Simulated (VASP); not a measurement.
# LuNi2B2C: structure and properties in VASP, part 3 of 3

Aim: relax LuNi2B2C, then compute properties on the relaxed cell. The start is a computed cell from the Materials Project.

VASP 6.6.1, plane waves and PAW; the level of theory is named at each step.

Still holding for the runs below: The data set Lu_3 holds the 4f electrons frozen in the core, so no f bands or f moments appear. This run allows spin, but its moments start at zero, where symmetry between the spins tends to hold them, although Ni can carry a moment. Its electron count is odd, so without a moment it is a metal by construction. A U on the itinerant d states of such a compound is hard to justify; it moves the bands at the Fermi level.

So far. Step 17 (Volume scan with optB86b-vdW + U (run 4)): The run ends at a pressure of 0.04 GPa, with forces up to 0.0081 eV/Å.

## Step 18: Volume scan with optB86b-vdW + U (run 5)

File INCAR:

```
SYSTEM = LuNi2B2C
PREC = Accurate
ENCUT = 520
EDIFF = 1E-06
NELM = 100
ISMEAR = 0
SIGMA = 0.05
LREAL = .FALSE.
ALGO = Normal
GGA = MK
AGGAC = 0
LUSE_VDW = .TRUE.
PARAM1 = 0.1234
PARAM2 = 1
LASPH = .TRUE.
NBANDS = 28
ISPIN = 2
MAGMOM = 0 0 0 0 0 -0
LDAU = .TRUE.
LDAUTYPE = 2
LDAUL = -1 2 -1 -1
LDAUU = 0 5 0 0
LDAUJ = 0 0 0 0
LDAUPRINT = 1
LMAXMIX = 4
LORBIT = 11
LWAVE = .FALSE.
LCHARG = .FALSE.
KPAR = 8
ISIF = 2
```

File POSCAR:

```
LuNi2B2C
1.0
    0.0000000000     -3.4957905611      0.0000000000
   -3.4957905611      0.0000000000      0.0000000000
    1.7478952805     -1.7478952805     -5.0401576293
Lu Ni B C
1 2 2 1
Direct
    0.0000000000      0.0000000000      0.0000000000
    0.7500000000      0.7500000000      0.5000000000
    0.2500000000      0.2500000000      0.5000000000
    0.3509008603      0.6490991397      0.2981982794
    0.6490991397      0.3509008603      0.7018017206
    0.5000000000      0.5000000000      0.0000000000
```

File KPOINTS:

```
Automatic mesh
0
Gamma
7 7 7
0 0 0
```

The projector-augmented-wave data sets are Lu_3, Ni, B and C (PBE family, release 64).

Run with:

```bash
$ mpirun -np 8 vasp_std
```

It took 52 s on 8 MPI ranks of Intel Xeon 6975P-C (Granite Rapids), shared host; peak memory 4.1 GiB.

The pressure falls from 0.04 to -3.89 GPa.

The run ends at a pressure of -3.89 GPa, with forces up to 0.095 eV/Å.

## Step 19: Volume scan with optB86b-vdW + U (run 6)

INCAR is that of step 18.

Edit POSCAR of step 18 so:

```diff
@@ -2,5 +2,5 @@
 1.0
-    0.0000000000     -3.4957905611      0.0000000000
-   -3.4957905611      0.0000000000      0.0000000000
-    1.7478952805     -1.7478952805     -5.0401576293
+    0.0000000000     -3.5184911358      0.0000000000
+   -3.5184911358      0.0000000000      0.0000000000
+    1.7592455679     -1.7592455679     -5.0728868427
 Lu Ni B C
```

KPOINTS is that of step 18.

Run with:

```bash
$ mpirun -np 8 vasp_std
```

The job ended after 50 s (8 MPI ranks; peak memory 4.2 GiB; 6.6 min of CPU time).

The pressure falls from -3.89 to -7.47 GPa.

The run ends at a pressure of -7.47 GPa, with forces up to 0.19 eV/Å.

## Step 20: Volume scan with optB86b-vdW + U (run 7)

A prediction first. A parabola through the 6 pressures of evenly scaled cells so far, P = 0.03 -208.4 t +451 t² GPa with t = ln(V/V₁) and V₁ the volume at scale 1, gives -10.58 GPa at t = +0.0583.

INCAR is that of step 19.

Edit POSCAR of step 19 so:

```diff
@@ -2,5 +2,5 @@
 1.0
-    0.0000000000     -3.5184911358      0.0000000000
-   -3.5184911358      0.0000000000      0.0000000000
-    1.7592455679     -1.7592455679     -5.0728868427
+    0.0000000000     -3.5409025116      0.0000000000
+   -3.5409025116      0.0000000000      0.0000000000
+    1.7704512558     -1.7704512558     -5.1051990950
 Lu Ni B C
```

KPOINTS is that of step 19.

Run with:

```bash
$ mpirun -np 8 vasp_std
```

The job ended after 49 s (8 MPI ranks; peak memory 4.2 GiB; 6.4 min of CPU time).

The pressure falls from -7.47 to -10.65 GPa. The parabola predicted -10.58 GPa, +0.07 GPa off.

## Step 21: Side by side

Times are for 8 MPI ranks of Intel Xeon 6975P-C (Granite Rapids), shared host. The runs compared:

```tsv
no.	volume scale	energy above the lowest point (meV/atom)	pressure (GPa)	time	memory (GiB)
1	0.94	26.43	14.68	48 s	4.0
2	0.96	11.41	9.251	52 s	4.1
3	0.98	2.81	4.424	60 s	4.1
4	1	0	0.04432	54 s	4.1
5	1.02	2.42	-3.891	52 s	4.1
6	1.04	9.55	-7.470	50 s	4.2
7	1.06	20.93	-10.65	49 s	4.2
```

## Step 22: Fit for optB86b-vdW + U

This step: Birch-Murnaghan fit, optB86b-vdW, DFT+U (Ni d 5 eV); plane waves and PAW (VASP 6.6.1).

This step runs nothing: it gathers the runs above.

Numbers from this step:

```yaml
pressure_derivative_of_the_bulk_modulus: 4.159
r_m_s_error_of_the_fit: 1.29e-6 eV/atom
minimum_inside_the_sampled_range: yes
bulk_modulus: 207.4 GPa
equilibrium_volume_of_the_fit: 10.07 Å³/atom
```

Table of energy above the fitted minimum by volume:

```tsv
volume (Å³/atom)	energy above the fitted minimum (eV/atom)
9.460	0.0264
9.662	0.0114
9.863	0.00281
10.064	-6.6e-7
10.266	0.00242
10.467	0.00955
10.668	0.0209
```

The fitted volume lies +0.04 % from the relaxed one. The atoms bear forces along the scan, since they were held; freeing them would lower the modulus.

## Step 23: Ionic relaxation at fixed cell (optB86b-vdW + U), changed input

This step: optB86b-vdW, DFT+U (Ni d 5 eV), zero-moment start, 4f electrons in the core; plane waves and PAW (Lu_3, Ni, B, C) (VASP 6.6.1).

With the cell held (ISIF = 2), the atoms move to where the forces vanish. Some settings are moved from the usual, to see what they do.

Edit INCAR of step 20 so:

```diff
@@ -2,3 +2,3 @@
 PREC = Accurate
-ENCUT = 520
+ENCUT = 600
 EDIFF = 1E-06
@@ -29,2 +29,7 @@
 KPAR = 8
+IBRION = 3
+NSW = 60
 ISIF = 2
+EDIFFG = -0.01
+POTIM = 0.2
+SMASS = 0.4
```

Edit POSCAR of step 20 so:

```diff
@@ -2,5 +2,5 @@
 1.0
-    0.0000000000     -3.5409025116      0.0000000000
-   -3.5409025116      0.0000000000      0.0000000000
-    1.7704512558     -1.7704512558     -5.1051990950
+    0.0000000000     -3.4727912731      0.0000000000
+   -3.4727912731      0.0000000000      0.0000000000
+    1.7363956365     -1.7363956365     -5.0069977375
 Lu Ni B C
```

File KPOINTS:

```
Automatic mesh
0
Gamma
2 2 2
0 0 0
```

Run with:

```bash
$ mpirun -np 8 vasp_std
```

Elapsed: 9.1 min, on 8 MPI ranks; peak memory 3.9 GiB; 73 min of CPU time.

The run converged; its settings lie outside those of the reference runs, so its numbers are set aside.

Settings moved from the usual: ENCUT = 600, IBRION = 3, POTIM = 0.2, SMASS = 0.4 and k-mesh = 2×2×2.

The mesh holds 4 irreducible points against 40.

## Step 24: Outcome

- relaxed volume: 10.06 Å³/atom
- relaxed conventional cell a, b, c: 3.473, 3.473, 10.014 Å
- space group after relaxing, within 0.02 Å: I4/mmm (No. 139)
- moment of the cell: 0 μB
- band gap: none, a metal
- DOS at the Fermi level: 1.64 states/eV/cell
- largest field gradient Vzz: 127.69 V/Å² on Lu1
- bulk modulus from the fit: 207 GPa
- volume from the fit: 10.1 Å³/atom

With optB86b-vdW + U, LuNi2B2C relaxes to 10.06 Å³/atom in space group I4/mmm (held by the symmetry of the run), comes out as a metal and has a bulk modulus of 207 GPa at fixed shape and positions, an upper bound. Band structure (optB86b-vdW + U): Of the bands kept, 2 cross the Fermi level on this path. Spin-orbit coupling is left out, and with elements this heavy it would split and shift bands near the Fermi level. With an odd electron count and no spin the cell is a metal by construction. In such a metal, moments, volume and the states at the Fermi level hinge on the chosen U. No search among competing phases was made, and a listed structure need not be the one stable at ambient conditions. All values are for a static lattice at zero temperature.

[Lines on the potential files, build, host, timing and source positions are cut from VASP's logs without a mark.]

[Logs are printed without paths, hosts, clocks, repeated set-up lines and the standing remarks that a program may print on its own settings, such as how far it seeks lower states.]

[Hosts, paths, dates, database ids (printed as entryN), source tags and the programs' standing remarks are cut or masked in the printed files.]

[A measured line is paired with the nearest computed mode of its activity, which favours agreement.]

[In band tables of VASP the shares of atoms and orbitals are scaled to a sum of 1 inside the atoms' spheres.]
